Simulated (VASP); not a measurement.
# GaIr (P4/mmm) in VASP: further runs, part 3 of 3

VASP 6.6.1. Earlier steps stand in the parts before.

## Step 4: Single point, PBEsol (strain +0.1000 x Voigt [1, 0, 0, 0, 0, 0])

The input, INCAR:

```
  PREC = Accurate
  ENCUT = 520
  EDIFF = 1E-6
  ISMEAR = 0
  SIGMA = 0.15
  LREAL = False
  LASPH = True
  NELM = 100
  ALGO = Fast
  ISIF = 2
  LWAVE = False
  LCHARG = True
  GGA = PS
  LELF = True
  LVHAR = True
  NBANDS = 18
```

The input, KPOINTS:

```
Automatic mesh
0
Gamma
  16 16 16
```

The input, POSCAR:

```
GaIr
1.0
    3.3044000000      0.0000000000      0.0000000000
    0.0000000000      3.0040000000      0.0000000000
    0.0000000000      0.0000000000      3.0040000000
Ga Ir
1 1
Direct
    0.0000000000      0.0000000000      0.0000000000
    0.5000000000      0.5000000000      0.5000000000
```

Potentials or basis: VASP PAW PBE potentials, release 64 (Ga_d, Ir).

Started as:

```console
cat potpaw_PBE.64/Ga_d/POTCAR potpaw_PBE.64/Ir/POTCAR > POTCAR
mpirun -np 1 vasp_std > vasp.out
```

OUTCAR:

```text
PREC = Accurate
   ENCUT = 520
   EDIFF = 1E-6
   ISMEAR = 0
   LREAL = False
   LASPH = True
   NELM = 100
   ISIF = 2
   GGA = PS

 ion  position               nearest neighbor table
   1  0.000  0.000  0.000-   2 2.69   2 2.69   2 2.69   2 2.69   2 2.69   2 2.69   2 2.69   2 2.69

   2  0.500  0.500  0.500-   1 2.69   1 2.69   1 2.69   1 2.69   1 2.69   1 2.69   1 2.69   1 2.69

  LATTYP: Found a simple tetragonal cell.
 ALAT       =     3.0040000000
 C/A-ratio  =     1.1000000000

  Lattice vectors:

 A1 = (   0.0000000000,   3.0040000000,   0.0000000000)
 A2 = (   0.0000000000,   0.0000000000,   3.0040000000)
 A3 = (   3.3044000000,   0.0000000000,   0.0000000000)

Analysis of symmetry for initial positions (statically):
=====================================================================
 Subroutine PRICEL returns:
 Original cell was already a primitive cell.

 Routine SETGRP: Setting up the symmetry group for a
 simple tetragonal supercell.

 Subroutine GETGRP returns: Found 16 space group operations
 (whereof 16 operations were pure point group operations)
 out of a pool of 16 trial point group operations.

The static configuration has the point symmetry D_4h.

Analysis of symmetry for dynamics (positions and initial velocities):
=====================================================================
 Subroutine PRICEL returns:
 Original cell was already a primitive cell.

 Routine SETGRP: Setting up the symmetry group for a
 simple tetragonal supercell.

 Subroutine GETGRP returns: Found 16 space group operations
 (whereof 16 operations were pure point group operations)
 out of a pool of 16 trial point group operations.

The dynamic configuration has the point symmetry D_4h.

 Subroutine INISYM returns: Found 16 space group operations
 (whereof 16 operations are pure point group operations),
 and found     1 'primitive' translations

----------------------------------------------------------------------------------------

                                     Primitive cell

  volume of cell :      29.8190

  direct lattice vectors                    reciprocal lattice vectors
     3.304400000  0.000000000  0.000000000     0.302626801  0.000000000  0.000000000
     0.000000000  3.004000000  0.000000000     0.000000000  0.332889481  0.000000000
     0.000000000  0.000000000  3.004000000     0.000000000  0.000000000  0.332889481

  length of vectors
     3.304400000  3.004000000  3.004000000     0.302626801  0.332889481  0.332889481

  position of ions in fractional coordinates (direct lattice)
     0.000000000  0.000000000  0.000000000
     0.500000000  0.500000000  0.500000000

  ion indices of the primitive-cell ions
   primitive index   ion index
                 1           1
                 2           2

----------------------------------------------------------------------------------------

 KPOINTS: Automatic mesh

Automatic generation of k-mesh.
 Grid dimensions read from file:
 generate k-points for:   16   16   16

 Generating k-lattice:

  Cartesian coordinates                     Fractional coordinates (reciprocal lattice)
     0.018914175  0.000000000  0.000000000     0.062500000  0.000000000  0.000000000
     0.000000000  0.020805593  0.000000000     0.000000000  0.062500000  0.000000000
     0.000000000  0.000000000  0.020805593     0.000000000  0.000000000  0.062500000

  Length of vectors
     0.018914175  0.020805593  0.020805593

  Shift w.r.t. Gamma in fractional coordinates (k-lattice)
     0.000000000  0.000000000  0.000000000

 Subroutine IBZKPT returns following result:
 ===========================================

 Found    405 irreducible k-points:

 Following reciprocal coordinates:
            Coordinates               Weight
  0.000000  0.000000  0.000000      1.000000
  0.062500  0.000000  0.000000      2.000000
  0.125000  0.000000  0.000000      2.000000
  0.187500  0.000000  0.000000      2.000000
  0.250000  0.000000  0.000000      2.000000
  0.312500  0.000000  0.000000      2.000000
[... 16 lines left out ...]
  0.250000  0.125000  0.000000      8.000000
  0.312500  0.125000  0.000000      8.000000
 [... further k-points ...]
   k-points           NKPTS =    405   k-points in BZ     NKDIM =    405   number of bands    NBANDS=     18
   number of dos      NEDOS =    301   number of ions     NIONS =      2
   total plane-waves  NPLWV =  16128
   dimension x,y,z NGX =    28 NGY =   24 NGZ =   24
   dimension x,y,z NGXF=    56 NGYF=   48 NGZF=   48
   ions per type =               1   1
   NGX,Y,Z   is equivalent  to a cutoff of  14.09, 13.28, 13.28 a.u.
   NGXF,Y,Z  is equivalent  to a cutoff of  28.17, 26.56, 26.56 a.u.
 SYSTEM =  unknown system
   PREC   = accura    normal or accurate (medium, high low for compatibility)
   ISTART =      0    job   : 0-new  1-cont  2-samecut
   ICHARG =      2    charge: 1-file 2-atom 10-const
   ISPIN  =      1    spin polarized calculation?
   LNONCOLLINEAR =      F non collinear calculations
   LSORBIT =      F    spin-orbit coupling
   LASPH  =      T    aspherical Exc in radial PAW
   ENCUT  =  520.0 eV  38.22 Ry    6.18 a.u.   6.14  5.59  5.59*2*pi/ulx,y,z
   NELM   =    100;   NELMIN=  2; NELMDL= -5     # of ELM steps
   EDIFF  = 0.1E-05   stopping-criterion for ELM
   LREAL  =      F    real-space projection
   EDIFFG = 0.1E-04   stopping-criterion for IOM
   NSW    =      0    number of steps for IOM
   IBRION =     -1    ionic relax: 0-MD 1-quasi-New 2-CG
   NFREE  =      0    steps in history (QN), initial steepest desc. (CG)
   ISIF   =      2    stress and relaxation
   ISYM   =      2    0-nonsym 1-usesym 2-fastsym
   POTIM  = 0.5000    time-step for ionic-motion
   TEBEG  =    0.0;   TEEND  =   0.0 temperature during run
   PSTRESS=    0.0 pullay stress
   NELECT =      22.0000    total number of electrons
   NUPDOWN=      -1.0000    fix difference up-down
   EMIN   =  10.00;   EMAX   =-10.00  energy-range for DOS
   EFERMI =   0.00;   METHOD = LEGACY
   ISMEAR =     0;   SIGMA  =   0.15  broadening in eV -4-tet -1-fermi 0-gaus
   EFERMI_NEDOS =   21; number of points for ismear=-14 and -15
   IALGO  =     68    algorithm
   IMIX   =      4    mixing-type and parameters
     AMIX     =   0.40;   BMIX     =  1.00
     AMIX_MAG =   1.60;   BMIX_MAG =  1.00
  volume/ion in A,a.u.               =      14.91       100.61
  Fermi-wavevector in a.u.,A,eV,Ry     =   1.479284  2.795441 29.773374  2.188281
  Thomas-Fermi vector in A             =   2.593461
   LORBIT       =      0    0 simple, 1 ext, 2 COOP (PROOUT), +10 PAW based schemes
   GGA     = PS    functional components
   LHFCALC =     F    Hartree Fock is set to
   AEXX    =    0.0000 exact exchange contribution
   IVDW    =     0    specifies the selected vdW correction
   LEPSILON=     F    determine dielectric tensor
   LRPA    =     F    only Hartree local field effects (RPA)
 non-spin polarized calculation
 RMM-DIIS sequential band-by-band and
 Gauss-broadening in eV      SIGMA  =   0.15
  energy-cutoff  :      520.00
  volume of cell :       29.82
 maximum number of plane-waves:       836
 NGX is ok and might be reduce to    28
   NGX = 13   NGY = 11   NGZ = 11

 number of electron      22.0000004 magnetization

 Free energy of the ion-electron system (eV)
  ---------------------------------------------------
  ext. energy  EPLUGINS =         0.00000000
  ---------------------------------------------------
  free energy    TOTEN  =       -13.87314089 eV

  energy without entropy =      -13.86430102  energy(sigma->0) =      -13.86872096

 E-fermi :   8.2414     XC(G=0): -13.0995

 val. band max:        8.2365830788   @ k =   0.3125   0.4375   0.4375
 cond. band min:       8.2423092319   @ k =   0.5000   0.3125   0.1875
 fundamental gap:      0.0057261531
 Fermi energy:         8.2413740535

 k-point     1 :       0.0000    0.0000    0.0000
  band No.  band energies     occupation
      1      -6.7959      2.00000
      2      -6.7304      2.00000
      3      -6.5631      2.00000
      4      -6.5631      2.00000
      5      -6.5390      2.00000
      6      -3.4735      2.00000
[... 10 lines left out ...]
     17      20.9422      0.00000
     18      25.4360      0.00000

 k-point     2 :       0.0625    0.0000    0.0000
  band No.  band energies     occupation
      1      -6.7946      2.00000
      2      -6.7255      2.00000
      3      -6.5635      2.00000
      4      -6.5635      2.00000
      5      -6.5385      2.00000
      6      -3.4091      2.00000
[... 10 lines left out ...]
     17      20.9798      0.00000
     18      25.6713      0.00000
[... 442 lines left out ...]
 k-point    24 :       0.3125    0.1250    0.0000
  band No.  band energies     occupation
      1      -6.7524      2.00000
      2      -6.6251      2.00000
      3      -6.5945      2.00000
      4      -6.5742      2.00000
      5      -6.5424      2.00000
      6      -1.6448      2.00000
[... 10 lines left out ...]
     17      21.9171      0.00000
     18      23.6290      0.00000

 [... further k-points ...]
[... 5 lines left out ...]
  --------------------------------------------------------------------------------------
  -------------------------------------------------------------------------------------
  Total       -2.9827873     -2.7922256     -2.7922256      0.0000000      0.0000000      0.0000000
  in kB     -160.2656302   -150.0267202   -150.0267202      0.0000000      0.0000000      0.0000000
  external PRESSURE =    -153.4396902 kB  Pullay stress =       0.0000000 kB

 VOLUME and BASIS-vectors are now :
 -----------------------------------------------------------------------------
  energy-cutoff  :      520.00
  volume of cell :       29.82
      direct lattice vectors                 reciprocal lattice vectors
     3.304400000  0.000000000  0.000000000     0.302626801  0.000000000  0.000000000
     0.000000000  3.004000000  0.000000000     0.000000000  0.332889481  0.000000000
     0.000000000  0.000000000  3.004000000     0.000000000  0.000000000  0.332889481

 POSITION                                       TOTAL-FORCE (eV/Angst)
 -----------------------------------------------------------------------------------
      0.00000      0.00000      0.00000         0.000000      0.000000      0.000000
      1.65220      1.50200      1.50200         0.000000      0.000000      0.000000
 -----------------------------------------------------------------------------------
    total drift:                                0.000000      0.000000      0.000000

  FREE ENERGIE OF THE ION-ELECTRON SYSTEM (eV)
  ---------------------------------------------------
  free  energy   TOTEN  =       -13.8731408936 eV

  energy  without entropy=      -13.8643010247  energy(sigma->0) =      -13.86872096
```

Wall time 3.4 min (1 thread of Oxide Virtual Turin-like, shared host); peak memory 0.31 GiB.

What came out:

```
Free energy            : -13.8731 eV
Pressure               : -15.3 GPa
Band gap on the k mesh : zero (bands 11 and 12 overlap by 1.33 eV)
```

Levels at points of the mesh, in eV from the Fermi level:
```
           k point  band 8  band 9  band 10  band 11  band 12  band 13  band 14  band 15
(0.00, 0.00, 0.00)   -4.20   -1.02    -1.02    -0.58     2.38     5.03     5.03     8.08
(0.50, 0.00, 0.00)   -4.16   -2.44    -2.44    -0.56    -0.41     9.42    10.68    10.68
(0.00, 0.50, 0.00)   -3.79   -3.52    -2.49    -0.93     1.12     8.32     9.71     9.83
(0.50, 0.50, 0.00)   -3.09   -2.60    -1.87    -1.58    -0.13     2.70     3.18     9.08
(0.00, 0.50, 0.50)   -2.39   -2.39    -2.38    -2.38     0.60     3.25     3.79     7.18
(0.50, 0.50, 0.50)   -5.54   -1.41    -0.06     0.64     3.76     3.82     3.82     6.23
```

Caveat: the cell differs from its parent crystal (strain +0.1000 x Voigt [1, 0, 0, 0, 0, 0]); the cell stands under tension; the PAW data sets were made with another functional, which shifts forces and pressure a little; spin-orbit coupling is left out, which moves the levels of the heavy elements.

## Step 5: Overview

```csv
cell,gap on the mesh (eV),pressure (GPa)
"a = 2.704, b = 3.004, c = 3.004 Å, 2 atoms",none,43.1
"a = 3.267, b = 3.004, c = 3.004 Å, 2 atoms",none,-13.5
"a = 3.304, b = 3.004, c = 3.004 Å, 2 atoms",none,-15.3
```

Alike in all rows: task single point; level PBEsol; potentials or basis VASP PAW PBE potentials, release 64 (Ga_d, Ir); no spin polarisation; k mesh 16 × 16 × 16; cutoff (eV) 520; smearing gaussian 0.15 eV.

Caveats: the PAW data sets were made with another functional, which shifts forces and pressure a little; spin-orbit coupling is left out, which moves the levels of the heavy elements; the cell stands under tension (at least some runs); the stress differs along the axes, from 33 to 63 GPa (at least some runs).

Absolute energies hang on the potentials; compare differences alone.
